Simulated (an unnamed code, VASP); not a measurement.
# Cs2SnBr6: VASP beside the unnamed code, part 2 of 2

Aim: how closely do two programs agree when they are given the same cell, functional and k mesh? The cell is taken from a series of runs on this material, whose earlier steps may have relaxed, scaled, displaced or heated it; both programs get it as it stands.

VASP 6.6.1 and the unnamed code.

So far: The starting structure; VASP: G0W0 gap, PBE0.

### Step 3. The unnamed code: G0W0 gap, PBE0

Level of this step: the unnamed code beside VASP: G0W0 on Kohn-Sham DFT, plane waves, PBE0 (unnamed code).

The unnamed code runs on its default PAW (the set named soft_2) files.

The same cell, functional and mesh now go to the unnamed code, which takes its cutoff from its data sets.

input.yaml reads:

```yaml
crystal:
  lattice:
    - [0.0, 5.4931416073, 5.4931416073]
    - [5.4931416073, 0.0, 5.4931416073]
    - [5.4931416073, 5.4931416073, 0.0]
  atoms:
    - { symbol: Cs, position: [0.75, 0.75, 0.75] }
    - { symbol: Cs, position: [0.25, 0.25, 0.25] }
    - { symbol: Sn, position: [0.0, 0.0, 0.0] }
    - { symbol: Br, position: [0.23935161, 0.23935161, 0.76064839] }
    - { symbol: Br, position: [0.76064839, 0.76064839, 0.23935161] }
    - { symbol: Br, position: [0.76064839, 0.23935161, 0.23935161] }
    - { symbol: Br, position: [0.23935161, 0.76064839, 0.23935161] }
    - { symbol: Br, position: [0.23935161, 0.76064839, 0.76064839] }
    - { symbol: Br, position: [0.76064839, 0.23935161, 0.76064839] }
kpoints:
  mp_grid: { grid: [2, 2, 2] }
hamiltonian:
  xc: pbe0
scf:
  occupations: { method: fixed }
gw:
  n_empty_bands: 989
  ecut_chi: 120.0
  qp_bands: [v3, c3]
  qp_kpoints: band_edges
  screening: { model: contour_deformation }
```

Launch:

```bash
$ dft run input.yaml --threads 3 --pin off --max-ram 92160MiB --backend cuda --devices 1 --max-vram 13GiB --events-out ev --progress --plain --runs-dir out
```

Numbers of over 12 decimals in the logs are rounded to 6 here.

What it wrote:

```text
GPUs: using 1 of 1 available (devices: 1).
Engine: dft, x86_64-unknown-linux-gnu
Pseudopotentials: kind: paw
Pseudopotential: Cs, paw, valence charge 9, recommended cutoff 420 eV (normal), Cs.paw
Pseudopotential: Sn, paw, valence charge 14, recommended cutoff 420 eV (normal), Sn.paw
Pseudopotential: Br, paw, valence charge 7, recommended cutoff 420 eV (normal), Br.paw
Functional definition: PBE0
  parameter a = 0.25
  parameter kappa = 0.804
  parameter beta = 0.066725
  exchange = (1 - a)*pbe_x(kappa = kappa, mu = beta*pi^2/3) + a*exact_x
  correlation = pbe_c(beta = beta)
davidson cushion auto → on  (no smearing: the cushion is to keep the highest requested band from converging to the state above it; pin scf.eigensolver.cushion to override)
device memory: the entry about to start is reckoned to put 4.2 GiB on a device that reports 31.8 GiB free (of which the cap on the GPU budget leaves the run 13.0 GiB)
GPU FFT provider: cuFFT
GPU libraries: cuBLAS 13.8.2, cuFFT 12.4.0, cuSOLVER 12.3.4
Crystal: 9 atoms, lattice volume = 331.507 Å³
Basis set: ecut = 420 eV, 6423 PW (Γ)
Bands: 46, of which v1, the nominal top of the filled ones, is band 37 counted from 1 (36 counted from 0)
Symmetry: 48 space group operations
Space group: Fm-3m (ITA 225), of the structure as read, at distance tolerance 6.9e-5 Å
k-points: 3 of 8
Non-local potential: Cs, projectors of the file, l = 0: 3, l = 1: 2, l = 2: 2, l = 3: 2
Non-local potential: Sn, projectors of the file, l = 0: 2, l = 1: 2, l = 2: 2, l = 3: 2
Non-local potential: Br, projectors of the file, l = 0: 2, l = 1: 2, l = 2: 2
PAW form: soft (Blöchl's): semilocal exchange-correlation on the pseudo side does not see the compensation charge
PAW frozen core: Cs, regenerated for the run's functional, and the local potential with it (the file was generated under x = pbe(κ = 0.804, μ = 0.219515), c = pbe(β = 0.066725))
PAW frozen core: Sn, regenerated for the run's functional, and the local potential with it (the file was generated under x = pbe(κ = 0.804, μ = 0.219515), c = pbe(β = 0.066725))
PAW frozen core: Br, regenerated for the run's functional, and the local potential with it (the file was generated under x = pbe(κ = 0.804, μ = 0.219515), c = pbe(β = 0.066725))
PAW one-centre angular grid: Cs, 194 points (default); XC on 64 Gauss nodes
PAW one-centre angular grid: Sn, 590 points (default); XC on 64 Gauss nodes
PAW one-centre angular grid: Br, 110 points (default); XC on 64 Gauss nodes
Initial density: superposition of atomic densities (neutral atoms: chi_scale 0, normalization atom), corrected by the library's trained network
Initial wavefunctions: pseudopotential atomic-orbital guess
GPU buffer pool allocated for 157464 grid points (all kernels)
GPU transforms: local potential and band sums: pruned to the plane-wave sphere, on 50×54×54
Functional: x = pbe(κ = 0.804, μ = 0.219515), c = pbe(β = 0.066725), warm-up for x = 0.75 pbe(κ = 0.804, μ = 0.219515) + 0.25 exact, c = pbe(β = 0.066725)
SCF iter   1: F=—  HF=-34076.044977 eV  |F-HF|=—  |Δ(HF+E_count)|=         —  Δρ=1.13e-3  dr2=5.54e-3  ethr=1.77e-3  ⟨swp⟩=16.0  Hψ=720  notcnv=0
preconditioner: auto → none  [insulator: Δε(μ)=1.426 eV  Ē_g=10.783 eV  n_scr=58 (ndim 8)  ℏωp=15.8 eV  f_vac=0.030]
SCF iter   2: F=—  HF=-34076.048208 eV  |F-HF|=—  |Δ(HF+E_count)|=   3.23e-3  Δρ=3.80e-4  dr2=9.35e-4  ethr=7.48e-6  ⟨swp⟩=10.0  Hψ=574  notcnv=0  defer=2
SCF iter   3: F=—  HF=-34076.048242 eV  |F-HF|=—  |Δ(HF+E_count)|=   3.46e-5  Δρ=2.06e-4  dr2=2.26e-4  ethr=1.26e-6  ⟨swp⟩=7.0  Hψ=412  notcnv=0
SCF iter   4: F=-34076.048301 eV  HF=-34076.048279 eV  |F-HF|=2.21e-5  |Δ(HF+E_count)|=   3.63e-5  Δρ=1.03e-4  dr2=3.12e-5  ethr=3.06e-7  ⟨swp⟩=3.3  Hψ=339  notcnv=0
SCF 1 stopped early in 4 iterations: F = -34076.048301 eV  dr2 = 3.12e-5
  greatest PAW one-centre occupation: 0.993 electrons in one spin orbital (limit 2), on the Sn atom at site 2 (counted from 0), in its partial waves of l = 2
device memory: the entry about to start is reckoned to put 4.8 GiB (of the 4.9 GiB reckoned in all, the device holds 0.1 GiB already) on a device that reports 32.2 GiB free (of which the cap on the GPU budget leaves the run 12.9 GiB)
GPU FFT provider: cuFFT
GPU libraries: cuBLAS 13.8.2, cuFFT 12.4.0, cuSOLVER 12.3.4
Initial density: handed on by an earlier stage of this run
Initial wavefunctions: those handed on with the density
GPU buffer pool allocated for 157464 grid points (all kernels)
GPU transforms: local potential and band sums: pruned to the plane-wave sphere, on 50×54×54
Functional: x = 0.75 pbe(κ = 0.804, μ = 0.219515) + 0.25 exact, c = pbe(β = 0.066725)
Exchange kernel: α = 0.2500, full range, Wigner–Seitz truncation, v(0) = 6642.0231 eV·Å³, q-mesh 2×2×2, nearest image of the exchange supercell L = 15.54 Å, pair-density grid 30×30×30, without the augmentation charges, whose exchange is taken in its separable form by FFT convolution over the k-point mesh (sized by the pseudopotential files, 45×45×45 at the most), smooth part of the exact exchange by density-matrix convolution in up to 2.26 GiB of GPU memory as planned if the GPU has room (build and FFT work areas not counted)
Frozen-core exchange: fock
[...]
GPU buffer pool allocated for 157464 grid points (all kernels)
GPU transforms: local potential and band sums: pruned to the plane-wave sphere, on 50×54×54
Exchange kernel: α = 0.2500, full range, Wigner–Seitz truncation, v(0) = 6642.0231 eV·Å³, q-mesh 2×2×2, nearest image of the exchange supercell L = 15.54 Å, pair-density grid 30×30×30, without the augmentation charges, whose exchange is taken in its separable form by FFT convolution over the k-point mesh (sized by the pseudopotential files, 45×45×45 at the most), smooth part of the exact exchange by density-matrix convolution in up to 2.26 GiB of GPU memory as planned if the GPU has room (build and FFT work areas not counted)
Frozen-core exchange: fock
SCF iter   1: F=—  HF=-34098.539420 eV  |F-HF|=—  |Δ(HF+E_count)|=         —  Δρ=3.06e-5  dr2=2.02e-6  ethr=7.13e-7  ⟨swp⟩=4.0  Hψ=382  notcnv=0
preconditioner: auto → none  [insulator: Δε(μ)=3.230 eV  Ē_g=13.070 eV  n_scr=58 (ndim 8)  ℏωp=15.8 eV  f_vac=0.033]
SCF iter   2: F=—  HF=-34098.539421 eV  |F-HF|=—  |Δ(HF+E_count)|=   1.19e-6  Δρ=1.41e-5  dr2=2.92e-7  ethr=2.62e-9  ⟨swp⟩=5.7  Hψ=505  notcnv=0
SCF iter   3: F=-34098.539421 eV  HF=-34098.539421 eV  |F-HF|=6.00e-9  |Δ(HF+E_count)|=   4.53e-8  Δρ=5.83e-6  dr2=5.52e-8  ethr=3.44e-10  ⟨swp⟩=3.0  Hψ=318  notcnv=0
SCF 3 converged in 3 iterations: F = -34098.539421 eV  dr2 = 5.52e-8
hybrid outer 2: dexx = +1.752e-6 eV, tail = 1.59e-7 eV, Δε = 1.17e-3 eV (about 4.88e-5 eV left of the loop's levels)
device memory: the entry about to start is reckoned to put 7.5 GiB on a device that reports 35.8 GiB free (of which the cap on the GPU budget leaves the run 13.0 GiB)
NSCF: frozen V_eff on 3 k-points
Exchange-term sweep: 0 of 3 (spin, k) points
Exchange-term sweep: 1 of 3 (spin, k) points
Exchange-term sweep: 2 of 3 (spin, k) points
Exchange-term sweep: 3 of 3 (spin, k) points
G₀W₀ screening: q 1/3
[... further progress lines ...]
device memory: the entry about to start is reckoned to put 1.5 GiB on a device that reports 31.0 GiB free (of which the cap on the GPU budget leaves the run 13.0 GiB)
NSCF: frozen V_eff on 1 k-points
device memory: the entry about to start is reckoned to put 1.5 GiB on a device that reports 26.4 GiB free (of which the cap on the GPU budget leaves the run 13.0 GiB)
NSCF: frozen V_eff on 1 k-points
hybrid SCF converged: 2 outer / 9 inner (+4 warm-up), last move |dexx| = 1.75e-6 eV, tail = 1.59e-7 eV
Stability not checked: this state was not tested for a lower state beside it, because the functional holds exact exchange (a hybrid, or Hartree-Fock), whose exchange loop this test does not read (fock_operator; see scf.lower_state_search)
Free energy (F): -34098.539422 eV
Frozen-core exchange: fock
Harris-Foulkes:  -34098.539422 eV  (|F-HF|=6.00e-9)
Internal energy: -34098.539422 eV  (E = F + TS)
E sigma→0 (E₀):  -34098.539422 eV
Fermi energy:    1.257561 eV
--- Per-component energies (eV) ---
  E_band       = -524.393715
  E_kinetic    = 1269.281808
  E_local      = -3708.997560  (includes V_loc(G=0)·N_el)
  E_nonlocal   = 449.368240
  E_hartree    = 1523.066256
  E_xc         = -1773.357477
  E_vxc        = -748.395164  (∫ρ·V_xc dr)
  E_exx        = -178.638360  (= α·E_x^exact, valence–valence)
  E_paw        = -28143.257314  (= ΣΔE_a)
  E_vpaw       = -474.505381  (= ΣTr[D̂ρ^β])
  E_aug_tail   = -0.000004  (compensation charges beyond the density's cutoff)
  E_ewald      = -3533.885714
  E_core_change = -2.119297  (= ΣΔE_core)
  E_smearing   = -0.000000  (= −TS)
  E_closure    = -0.000000  (closes the sum)
  Σ components = -34098.539422   (vs F -34098.539422, Δ=0.00e0)
--- Band table (eV) ---
  k-point 0: bands = [... 33 lower, 0.8712, 1.2576, 1.2576, 1.2576, 4.4883, 8.2601, 8.5067, 8.5067]
  k-point 1: bands = [... 33 lower, 0.8264, 0.9899, 1.0544, 1.0544, 5.3816, 8.1620, 9.5403, 9.7625]
  k-point 2: bands = [... 33 lower, 0.6360, 0.6360, 0.7544, 1.2400, 5.6368, 9.3403, 9.3403, 9.6722]
  guard bands above this table: 5 of the run's 46 bands. The solve was not asked for them (output.publish_guard_bands: true or output.eigenvalues: true publishes all)
--- G₀W₀: contour deformation, 6 samples at zero and on the imaginary axis and 2 off it, 8 q-points, 989 empty bands' worth ---
  eigenvalues of the whole cell's RPA ε∞ on this k-mesh (on a slab, of 1 + 4πα/V) = 2.7332, 2.7332, 2.7332; static W/v taken at q = 0 is 0.365871
  bands read: the sum over 1026 bands ends inside a degenerate multiplet in 1 slot, whose members it reads at an even weight; the widest, k=2: bands 1026 to 1027 (counted from 1) at 1/2 each
  gw.qp_kpoints: band_edges: 3 of 3 stored k-points solved, in 1 pass; an edge of the gap read off the rows below is read off those points alone
    ik  band        ε_KS         Σx   Σc(E_QP)       V_xc       Z   E_QP_lin       E_QP  E_QP is
     0    35      1.2576   -20.0290     1.9746   -17.4221  0.8143     0.6208     0.6253  root
     0    36      1.2576   -20.0290     1.9746   -17.4221  0.8143     0.6208     0.6253  root
     0    37      1.2576   -20.0290     1.9746   -17.4221  0.8143     0.6208     0.6253  root
     0    38      4.4883   -10.7060    -2.7570   -13.7707  0.8442     4.7965     4.7960  root
     0    39      8.2601    -4.4175    -3.1516    -7.6764  0.8674     8.3674     8.3673  root
     0    40      8.5067    -6.8595    -3.3821   -10.5187  0.8493     8.7844     8.7838  root
     1    35      0.9899   -19.7191     2.0173   -17.0471  0.8128     0.3302     0.3352  root
     1    36      1.0544   -19.8354     1.8814   -17.3565  0.8137     0.4530     0.4570  root
     1    37      1.0544   -19.8354     1.8814   -17.3565  0.8137     0.4530     0.4570  root
     1    38      5.3816   -11.9377    -2.9134   -15.2573  0.8383     5.7888     5.7879  root
     1    39      8.1620    -6.8236    -3.3696   -10.3982  0.8481     8.3673     8.3668  root
     1    40      9.5403    -4.6577    -3.2505    -8.0797  0.8630     9.7120     9.7117  root
     2    35      0.6360   -19.3962     1.9682   -16.8019  0.8109     0.0050     0.0098  root
     2    36      0.7544   -19.6865     1.5931   -17.6191  0.8127     0.2777     0.2801  root
     2    37      1.2400   -19.9744     1.9695   -17.3714  0.8144     0.6019     0.6064  root
     2    38      5.6368   -12.3353    -2.9578   -15.7253  0.8365     6.0702     6.0691  root
     2    39      9.3403    -8.1462    -3.6658   -12.1520  0.8372     9.6819     9.6803  root
     2    40      9.3403    -8.1462    -3.6658   -12.1520  0.8372     9.6819     9.6803  root
```

The job ended after 62 s (1 × NVIDIA H100 80GB HBM3 (shared by up to 6 runs) with 3 threads of AMD EPYC 7R13 (Zen 3), shared host; peak memory 2.2 GiB).

### Step 4. Comparison

Known differences besides the potentials themselves: exact exchange at q = 0 is treated differently, which shows on coarse meshes; VASP keeps PBE cores, the unnamed code makes them for the functional; fixed occupations in the unnamed code, narrow Gaussian smearing in VASP; the cutoff is 420 eV in the unnamed code and 300 eV in VASP; the unnamed code integrates over frequency by contour deformation, VASP on a grid of NOMEGA points; the unnamed code's G0W0 levels solve the quasiparticle equation, VASP's are linearised. Total energies have different zeros and are not compared.

Compared:

```tsv
quantity	unnamed code	VASP	difference
G0W0 gap on the mesh (eV)	4.17	4.24	-0.07
Kohn-Sham gap under it (eV)	3.23	3.26	-0.03
```

### Step 5. What came out

```json
{
 "difference in G0W0 gap on the mesh (G0W0 gap, PBE0)": "-0.067 eV"
}
```

In words: The difference in G0W0 gap on the mesh is -0.067 eV (G0W0 gap, PBE0). How closely two codes agree says nothing of how well the functional describes the real material.

[Lines on the potential files, build, host, timing and source positions are cut from VASP's logs without a mark.]

[Logs are printed without paths, hosts, clocks, repeated set-up lines and the standing remarks that a program may print on its own settings, such as how far it seeks lower states.]

[Hosts, paths, dates, database ids (printed as entryN), source tags and the programs' standing remarks are cut or masked in the printed files.]

[VASP runs that did not converge can be left out without a line of their own.]
